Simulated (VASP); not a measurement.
Runs of VASP 6.6.1 on TiPd. Symmetry: R3m, No. 160, trigonal system. Conventional cell: a = 4.497 Å, b = 4.497 Å, c = 5.508 Å, α = 90.00°, β = 90.00°, γ = 120.00°. Around Ti (site symmetry 3m) lie 8 Pd at 2.68 to 2.83 Å. Around Pd (site symmetry 3m) lie 8 Ti at 2.68 to 2.83 Å. 

```tsv
cell	further INCAR settings	gap on the mesh (eV)	pressure (GPa)	largest force (eV/Å)
all Ti atoms moved +0.075 Å, as atom 1 towards its neighbour atom 2 (Pd) at 2.754 Å	ALGO = Fast; EDIFF = 1e-06; NBANDS = 18	none	-11.1	(a)
all Ti atoms moved +0.025 Å, as atom 1 towards its neighbour atom 2 (Pd) at 2.754 Å	ALGO = Fast; EDIFF = 1e-07; NBANDS = 18	none	(b)	0.06
all Ti atoms moved +0.087 Å, as atom 1 towards its neighbour atom 2 (Pd) at 2.754 Å	ALGO = Fast; EDIFF = 1e-07; NBANDS = 18	none	-11.0	0.21
all Ti atoms moved -0.050 Å, as atom 1 towards its neighbour atom 2 (Pd) at 2.754 Å	ALGO = Fast; EDIFF = 1e-06; NBANDS = 18	none	-11.2	(c)
```

Alike in all rows: task single point; level LDA; potentials or basis VASP PAW LDA potentials, release 64 (Ti_sv, Pd); no spin polarisation; k mesh 16 × 16 × 16; cutoff (eV) 520; smearing gaussian 0.15 eV.

Problem. Fill in the values left out.

Solution. (a) 0.18; (b) -11.3; (c) 0.12.

A k mesh can miss the band edges, and the runs leave out spin-orbit coupling on Pd.

A gap of «none» marks a metal or a gap under the smearing width.

Timing: 4 timed runs behind this (LDA single point; inputs of 2 atoms) took 1.7 to 2.2 min of wall time each, on one MPI rank of Intel Xeon 6975P-C (Granite Rapids). Launch command: `mpirun -np 1 vasp_std > vasp.out`. The hosts were shared with other jobs.
